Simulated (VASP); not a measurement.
**LaSi3Ir: cell size against the level of theory**

How close do the usual functionals, with and without dispersion, come to the cell of LaSi3Ir? The levels: PBEsol, LDA, PBE, r2SCAN and PBEsol + D3(BJ). The start is a cell from a database of measured crystal structures.

Program: VASP 6.6.1. Level of theory: PBEsol; plane waves and PAW (La, Si, Ir), in the first sound run; inputs show where later runs differ. Results are calculated unless marked as measured.

The experiments to compare with:

“Physical properties of noncentrosymmetric superconductor LaIrSi3: A muSR study” (2014, arxiv:1407.6680) reports for LaIrSi3, BaNiSn3-type tetragonal, by powder neutron diffraction, Rietveld (arc-melted polycrystal annealed at 900 C, 300 K): lattice constant a 4.2784 ± 0.0003 Å [room-temperature value, includes thermal expansion]; lattice constant c 9.8308 ± 0.0007 Å [room-temperature value, includes thermal expansion].

## (1) Set-up

Before any relaxation, the start is as follows. It takes space group I4mm (No. 107, tetragonal). Conventional cell: a = 4.278 Å, b = 4.278 Å, c = 9.830 Å, α = 90.00°, β = 90.00°, γ = 90.00°. Nearest to La lie 12 Si at 3.15 to 3.34 Å and 5 Ir at 3.39 Å. Nearest to Si lie 2 Ir at 2.38 Å and 6 Si at 2.60 to 3.03 Å and 4 La at 3.17 to 3.34 Å. Si has 1 Ir at 2.40 Å and 4 Si at 2.60 Å and 4 La at 3.15 Å nearest. Nearest to Ir lie 5 Si at 2.38 to 2.40 Å and 5 La at 3.39 Å. Farther neighbours are not listed.

Coordinates:

```cif
data_structure
_symmetry_space_group_name_H-M 'P 1'
_symmetry_Int_Tables_number 1
_cell_length_a 4.2780
_cell_length_b 4.2780
_cell_length_c 5.7713
_cell_angle_alpha 111.754
_cell_angle_beta 68.246
_cell_angle_gamma 90.000
_cell_volume 89.95
loop_
_atom_site_label
_atom_site_type_symbol
_atom_site_fract_x
_atom_site_fract_y
_atom_site_fract_z
_atom_site_occupancy
La1 La 0.00000 0.00000 0.00000 1
Si2 Si 0.76150 0.73850 0.47700 1
Si3 Si 0.26150 0.23850 0.47700 1
Si4 Si 0.41120 0.58880 0.17760 1
Ir5 Ir 0.65530 0.34470 0.68940 1
```

## (2) Relaxation with PBEsol

The start need not lie at this functional's minimum. ISIF = 3 frees volume, shape and positions, and EDIFFG sets the threshold on forces and stress at which the search stops. PBEsol restores the gradient expansion of exchange and is tuned for the cells of solids.

The input, INCAR:

```
SYSTEM = LaSi3Ir
PREC = Accurate
ENCUT = 520
EDIFF = 1E-06
NELM = 100
ISMEAR = -1
SIGMA = 0.05
LREAL = .FALSE.
ALGO = Normal
GGA = PS
NBANDS = 22
LASPH = .TRUE.
LORBIT = 11
LWAVE = .FALSE.
LCHARG = .FALSE.
KPAR = 2
IBRION = 2
NSW = 60
ISIF = 3
EDIFFG = -0.01
```

The input, POSCAR:

```
LaSi3Ir
1.0
    0.0000000000     -4.2780000000      0.0000000000
   -4.2780000000      0.0000000000      0.0000000000
    2.1390000000     -2.1390000000     -4.9150000000
La Si Ir
1 3 1
Direct
    0.0000000000      0.0000000000      0.0000000000
    0.7615000000      0.7385000000      0.4770000000
    0.2615000000      0.2385000000      0.4770000000
    0.4112000000      0.5888000000      0.1776000000
    0.6553000000      0.3447000000      0.6894000000
```

The input, KPOINTS:

```
Automatic mesh
0
Gamma
6 6 6
0 0 0
```

The projector-augmented-wave data sets are La, Si and Ir (PBE family, release 64).

Started as:

```sh
$ mpirun -np 2 vasp_std
```

The program printed:

```text
[banner, memory and clock lines left out]
running    2 mpi-ranks, on    1 nodes
 distrk:  each k-point on    1 cores,    2 groups
 distr:  one band on    1 cores,    1 groups

 POSCAR found type information on POSCAR LaSiIr
 POSCAR found :  3 types and       5 ions
|                                                                             |
|               ----> ADVICE to this user running VASP <----                  |
|                                                                             |
|     You enforced a specific xc type in the INCAR file but a different       |
|     [... a line on the potential file left out ...]
|     I HOPE YOU KNOW WHAT YOU ARE DOING!                                     |
|                                                                             |

 LDA part: xc-table for (Slater+PW92), standard interpolation
 POSCAR, INCAR and KPOINTS ok, starting setup
 FFT: planning ... GRIDC
 FFT: planning ... GRID_SOFT
 FFT: planning ... GRID
 WAVECAR not read
 entering main loop
       N       E                     dE             d eps       ncg     rms          rms(c)
DAV:   1     0.233720975865E+03    0.23372E+03   -0.12233E+04  1344   0.184E+03
DAV:   2     0.145939482189E+02   -0.21913E+03   -0.19337E+03  1520   0.307E+02
DAV:   3    -0.347267346060E+02   -0.49321E+02   -0.45995E+02  1980   0.136E+02
DAV:   4    -0.380135150363E+02   -0.32868E+01   -0.31706E+01  2424   0.393E+01
DAV:   5    -0.381612266149E+02   -0.14771E+00   -0.14539E+00  2016   0.762E+00    0.166E+01
DAV:   6    -0.375042500906E+02    0.65698E+00   -0.12745E+01  2240   0.281E+01    0.462E+00
DAV:   7    -0.370714402563E+02    0.43281E+00   -0.42420E+00  2264   0.186E+01    0.450E+00
DAV:   8    -0.370011790978E+02    0.70261E-01   -0.37077E-01  2088   0.479E+00    0.843E-01
DAV:   9    -0.369924444947E+02    0.87346E-02   -0.11795E-01  2320   0.287E+00    0.450E-01
DAV:  10    -0.369910604320E+02    0.13841E-02   -0.14848E-02  2136   0.107E+00    0.115E-01
DAV:  11    -0.369913344455E+02   -0.27401E-03   -0.16262E-03  2192   0.296E-01    0.784E-02
DAV:  12    -0.369914956751E+02   -0.16123E-03   -0.58084E-04  2176   0.148E-01    0.394E-02
DAV:  13    -0.369915339350E+02   -0.38260E-04   -0.17142E-04  2426   0.777E-02    0.191E-02
DAV:  14    -0.369915519897E+02   -0.18055E-04   -0.93608E-05  2096   0.585E-02    0.971E-03
DAV:  15    -0.369915533143E+02   -0.13246E-05   -0.13027E-05  2184   0.294E-02    0.513E-03
DAV:  16    -0.369915540826E+02   -0.76836E-06   -0.80131E-06  1760   0.194E-02
   1 F= -.36991554E+02 E0= -.36983336E+02  d E =-.369916E+02
 curvature:   0.00 expect dE= 0.000E+00 dE for cont linesearch  0.000E+00
 trial: gam= 0.00000 g(F)=  0.107E-01 g(S)=  0.219E-01 ort = 0.000E+00 (trialstep = 0.100E+01)
 search vector abs. value=  0.326E-01
 bond charge predicted
       N       E                     dE             d eps       ncg     rms          rms(c)
DAV:   1    -0.370841479554E+02   -0.92595E-01   -0.41612E+00  1898   0.187E+01    0.293E+00
DAV:   2    -0.370174255800E+02    0.66722E-01   -0.74843E-01  1954   0.105E+01    0.107E+00
DAV:   3    -0.369980727161E+02    0.19353E-01   -0.10515E-01  2216   0.377E+00    0.372E-01
DAV:   4    -0.369944317062E+02    0.36410E-02   -0.21102E-02  2192   0.111E+00    0.121E-01
DAV:   5    -0.369943127768E+02    0.11893E-03   -0.45975E-03  2460   0.664E-01    0.134E-01
DAV:   6    -0.369942619146E+02    0.50862E-04   -0.10452E-03  2136   0.290E-01    0.359E-02
DAV:   7    -0.369942932451E+02   -0.31331E-04   -0.17639E-04  2512   0.923E-02    0.285E-02
DAV:   8    -0.369943126402E+02   -0.19395E-04   -0.52380E-05  2256   0.453E-02    0.898E-03
DAV:   9    -0.369943138222E+02   -0.11820E-05   -0.11892E-05  2386   0.262E-02    0.732E-03
DAV:  10    -0.369943159886E+02   -0.21664E-05   -0.68286E-06  1666   0.177E-02    0.240E-03
DAV:  11    -0.369943159498E+02    0.38817E-07   -0.75660E-07  1268   0.113E-02
   2 F= -.36994316E+02 E0= -.36986399E+02  d E =-.276187E-02
[...]
3 F= -.37000640E+02 E0= -.36992554E+02  d E =-.908562E-02
[...]
4 F= -.37002573E+02 E0= -.36994538E+02  d E =-.193365E-02
[...]
5 F= -.37002582E+02 E0= -.36994544E+02  d E =-.194193E-02
[...]
6 F= -.37003024E+02 E0= -.36995053E+02  d E =-.442595E-03
[...]
7 F= -.37003042E+02 E0= -.36995085E+02  d E =-.460179E-03
[...]
8 F= -.37003083E+02 E0= -.36995120E+02  d E =-.416059E-04
 trial-energy change:   -0.000042  1 .order   -0.000043   -0.000050   -0.000036
 step:   3.4137(harm=  3.4137)  dis= 0.00364  next Energy=   -37.003132 (dE=-0.900E-04)
 bond charge predicted
       N       E                     dE             d eps       ncg     rms          rms(c)
DAV:   1    -0.370030594757E+02    0.24223E-04   -0.22390E-02  1790   0.113E+00    0.436E-02
DAV:   2    -0.370031167067E+02   -0.57231E-04   -0.11662E-03  1914   0.272E-01    0.218E-02
DAV:   3    -0.370031169053E+02   -0.19864E-06   -0.92948E-05  2520   0.950E-02    0.122E-02
DAV:   4    -0.370031153319E+02    0.15735E-05   -0.72737E-06  2040   0.247E-02    0.676E-03
DAV:   5    -0.370031150713E+02    0.26059E-06   -0.11582E-06  1160   0.109E-02
   9 F= -.37003115E+02 E0= -.36995136E+02  d E =-.732584E-04
 curvature:  -1.84 expect dE=-0.685E-05 dE for cont linesearch -0.142E-05
 trial: gam= 0.00000 g(F)=  0.157E-05 g(S)=  0.215E-05 ort =-0.663E-05 (trialstep = 0.144E+01)
 search vector abs. value=  0.372E-05
 reached required accuracy - stopping structural energy minimisation
```

The job ended after 3.2 min (2 MPI ranks of Intel Xeon Platinum 8488C (Sapphire Rapids), shared host; peak memory 0.51 GiB; 5.9 min of CPU time).

Lines that name or quote the potential files are left out of all logs, and their timing lines are given in words.

OUTCAR, selected parts (step 2):

```text
ion  position               nearest neighbor table
   1  0.000  0.000  0.000-   4 3.15   4 3.15   4 3.15   4 3.15   3 3.17   2 3.17   3 3.17   2 3.17
                             3 3.34   2 3.34   2 3.34   3 3.34   5 3.39   5 3.39   5 3.39   5 3.39
   2  0.761  0.739  0.477-   5 2.38   5 2.38   4 2.60   4 2.60   3 3.03   3 3.03   3 3.03   3 3.03
                             1 3.17   1 3.17   1 3.34   1 3.34
   3  0.261  0.239  0.477-   5 2.38   5 2.38   4 2.60   4 2.60   2 3.03   2 3.03   2 3.03   2 3.03
                             1 3.17   1 3.17   1 3.34   1 3.34
   4  0.411  0.589  0.178-   5 2.40   3 2.60   2 2.60   3 2.60   2 2.60   1 3.15   1 3.15   1 3.15
                             1 3.15
   5  0.655  0.345  0.689-   3 2.38   2 2.38   3 2.38   2 2.38   4 2.40   1 3.39   1 3.39   1 3.39
                             1 3.39   1 3.39

  LATTYP: Found a body centered tetragonal cell.
 ALAT       =     4.2780000000
 C/A-ratio  =     2.2978027115

 Subroutine GETGRP returns: Found  8 space group operations
 (whereof  8 operations were pure point group operations)

The static configuration has the point symmetry C_4v.

 Found     30 irreducible k-points:

   k-points           NKPTS =     30   k-points in BZ     NKDIM =     30   number of bands    NBANDS=     22

   dimension x,y,z NGX =    32 NGY =   32 NGZ =   48
   dimension x,y,z NGXF=    64 NGYF=   64 NGZF=   96

   ENCUT  =  520.0 eV  38.22 Ry    6.18 a.u.   7.95  7.95 10.73*2*pi/ulx,y,z

   NELECT =      32.0000    total number of electrons

 k-points in reciprocal lattice and weights: Automatic mesh
   0.00000000  0.00000000  0.00000000       0.005
   0.16666667  0.00000000  0.00000000       0.037
   0.33333333  0.00000000 -0.00000000       0.037
   0.50000000  0.00000000 -0.00000000       0.019
   0.16666667  0.16666667  0.00000000       0.019
   0.33333333  0.16666667  0.00000000       0.074
   0.50000000  0.16666667 -0.00000000       0.074
  -0.33333333  0.16666667  0.00000000       0.074
  -0.16666667  0.16666667  0.00000000       0.037
[...]
-0.16666667  0.16666667  0.33333333       0.019
   0.00000000  0.00000000  0.50000000       0.005

 average (electrostatic) potential at core
       1 -93.8840       2 -79.7900       3 -79.7900       4 -79.4838       5 -48.6503

 E-fermi :   9.6613

 k-point     1 :       0.0000    0.0000    0.0000
  band No.  band energies     occupation
    ...
     13       6.7863      2.00000
     14       7.9140      2.00000
     15       7.9140      2.00000
     16       9.7039      0.59798
     17       9.7039      0.59798
     18      10.8024      0.00000
     19      11.5527      0.00000
     20      11.8532      0.00000
     21      12.0175      0.00000
     22      12.0175      0.00000

 k-point     2 :       0.1667    0.0000    0.0000
  band No.  band energies     occupation
    ...
     13       6.8583      2.00000
     14       7.9765      2.00000
     15       8.0860      2.00000
     16       8.9126      2.00000
     17       9.1995      1.99981
     18      10.8608      0.00000
     19      11.6827      0.00000
     20      11.9399      0.00000
     21      12.0274      0.00000
     22      12.0795      0.00000

 k-point     3 :       0.3333    0.0000   -0.0000
  band No.  band energies     occupation
    ...
     13       7.0470      2.00000
     14       7.6310      2.00000
     15       8.0698      2.00000
     16       8.6978      2.00000
     17       9.2842      1.99894
     18      11.0562      0.00000
     19      11.7818      0.00000
     20      12.0285      0.00000
     21      12.1084      0.00000
     22      12.1780      0.00000

  Total       -0.0070746     -0.0070746     -0.0110963      0.0000000      0.0000000      0.0000000
  in kB       -0.1275517     -0.1275517     -0.2000609      0.0000000      0.0000000      0.0000000
  external PRESSURE =      -0.1517215 kB  Pullay stress =       0.0000000 kB

  energy-cutoff  :      520.00
  volume of cell :       88.86
      direct lattice vectors                 reciprocal lattice vectors
     0.000000000 -4.253918671  0.000000000    -0.000000000 -0.235077367  0.101817651
    -4.253918671  0.000000000 -0.000000000    -0.235077367  0.000000000 -0.101817651
     2.126959335 -2.126959335 -4.910739886     0.000000000  0.000000000 -0.203635302

 POSITION                                       TOTAL-FORCE (eV/Angst)
 -----------------------------------------------------------------------------------
      0.00000     -4.25392     -0.01185         0.000000     -0.000000     -0.000592
     -2.12696     -4.25392     -2.33421         0.000000     -0.000000      0.002075
     -0.00000     -2.12696     -2.33421         0.000000     -0.000000      0.002075
     -2.12696     -2.12696     -0.85835        -0.000000      0.000000     -0.004717
     -0.00000     -4.25392     -3.40384         0.000000     -0.000000      0.001159
 -----------------------------------------------------------------------------------
    total drift:                               -0.000003      0.000003      0.000165

  FREE ENERGIE OF THE ION-ELECTRON SYSTEM (eV)
  ---------------------------------------------------
  free  energy   TOTEN  =       -37.0031150713 eV

  energy  without entropy=      -36.9871562929  energy(sigma->0) =      -36.99513568

 reached required accuracy - stopping structural energy minimisation

 total charge
# of ion       s       p       d       f       tot
--------------------------------------------------
    1        2.028   5.629   0.777   0.177   8.611
    2        0.770   0.838   0.000   0.000   1.608
    3        0.770   0.838   0.000   0.000   1.608
    4        0.771   0.879   0.000   0.000   1.649
    5        0.726   0.784   7.257   0.000   8.766
--------------------------------------------------
tot          5.064   8.968   8.034   0.177  22.243

[... 3 further parts left out ...]
```

CONTCAR:

```
LaSi3Ir
   1.00000000000000
     0.0000000000000000   -4.2539186707081091    0.0000000000000000
    -4.2539186707081091    0.0000000000000000   -0.0000000000000000
     2.1269593353540546   -2.1269593353540546   -4.9107398858205693
  La              Si              Ir
     1     3     1
Direct
     0.9987937680623827    0.0012062319376173    0.0024124638752346
     0.7623362399768198    0.7376637600231802    0.4753275200463534
     0.2623362399768197    0.2376637600231802    0.4753275200463534
     0.4126048786462972    0.5873951213537029    0.1747902427074055
     0.6534288733376745    0.3465711266623255    0.6931422533246440
```

The k-mesh is coarse for a metal. The PAW data sets were made with PBE, which is usual practice but a small mismatch for other functionals. The run keeps the 8 symmetry operations of its start, so it cannot find a distortion of lower symmetry.

Relaxation path:

```
step  energy less that of the first step (eV)  largest force (eV/Å)  pressure (GPa)  volume (Å³)
   1                                   0.0000                0.3535           -1.54        89.95
   2                                  -0.0028                0.1351            2.01        87.72
   3                                  -0.0091                0.1975            0.34        88.72
   4                                  -0.0110                0.0530           -0.09        88.90
   5                                  -0.0110                0.0385           -0.07        88.89
   6                                  -0.0115                0.0221           -0.01        88.82
   7                                  -0.0115                0.0224            0.01        88.81
   8                                  -0.0115                0.0157            0.01        88.82
   9                                  -0.0116                0.0047           -0.02        88.86
```

```csv
"conventional cell, symmetrised",before,after,change
a (Å),4.278,4.254,-0.6 %
b (Å),4.278,4.254,-0.6 %
c (Å),9.830,9.821,-0.1 %
volume (Å³/atom),17.99,17.77,-1.2 %
```

The atoms that moved most (Å, as changes of fractional coordinates times the final cell):

```
atom     dx     dy      dz  length
 Ir5  0.000  0.000  -0.018   0.018
 Si4  0.000  0.000   0.014   0.014
 La1  0.000  0.000  -0.012   0.012
 Si2  0.000  0.000   0.008   0.008
 Si3  0.000  0.000   0.008   0.008
```

The relaxed structure:

```xyz
5
Lattice="0.0000 -4.2539 0.0000 -4.2539 0.0000 0.0000 2.1270 -2.1270 -4.9107" Properties=species:S:1:pos:R:3 pbc="T T T"
La    0.0000    0.0000   -0.0118
Si   -2.1270   -4.2539   -2.3342
Si    0.0000   -2.1270   -2.3342
Si   -2.1270   -2.1270   -0.8583
Ir    0.0000   -4.2539   -3.4038
```

Numbers from this step:

```yaml
electrons: 32
bands: 22
irreducible_k_points: 30
symmetry_operations: 8
free_energy_toten: -37.00 eV
energy_at_zero_smearing: -37.00 eV
fermi_energy: 9.661 eV
pressure: -0.01517 GPa
metallic: yes
scf_cycles_over_all_ionic_steps: 65
```

It ends with a largest force of 0.005 eV/Å and a pressure of -0.02 GPa. The volume lies -1.2 % from that of the database's start, which holds the thermal and zero-point expansion of its experiment. The conventional cell has a = 4.254 and c = 9.821 Å.

(Continued in part 2 of 3.)

[Lines on the potential files, build, host, timing and source positions are cut from VASP's logs without a mark.]

[Logs are printed without paths, hosts, clocks, repeated set-up lines and the standing remarks that a program may print on its own settings, such as how far it seeks lower states.]

[Hosts, paths, dates, database ids (printed as entryN), source tags and the programs' standing remarks are cut or masked in the printed files.]

[A measured line is paired with the nearest computed mode of its activity, which favours agreement.]

[In band tables of VASP the shares of atoms and orbitals are scaled to a sum of 1 inside the atoms' spheres.]
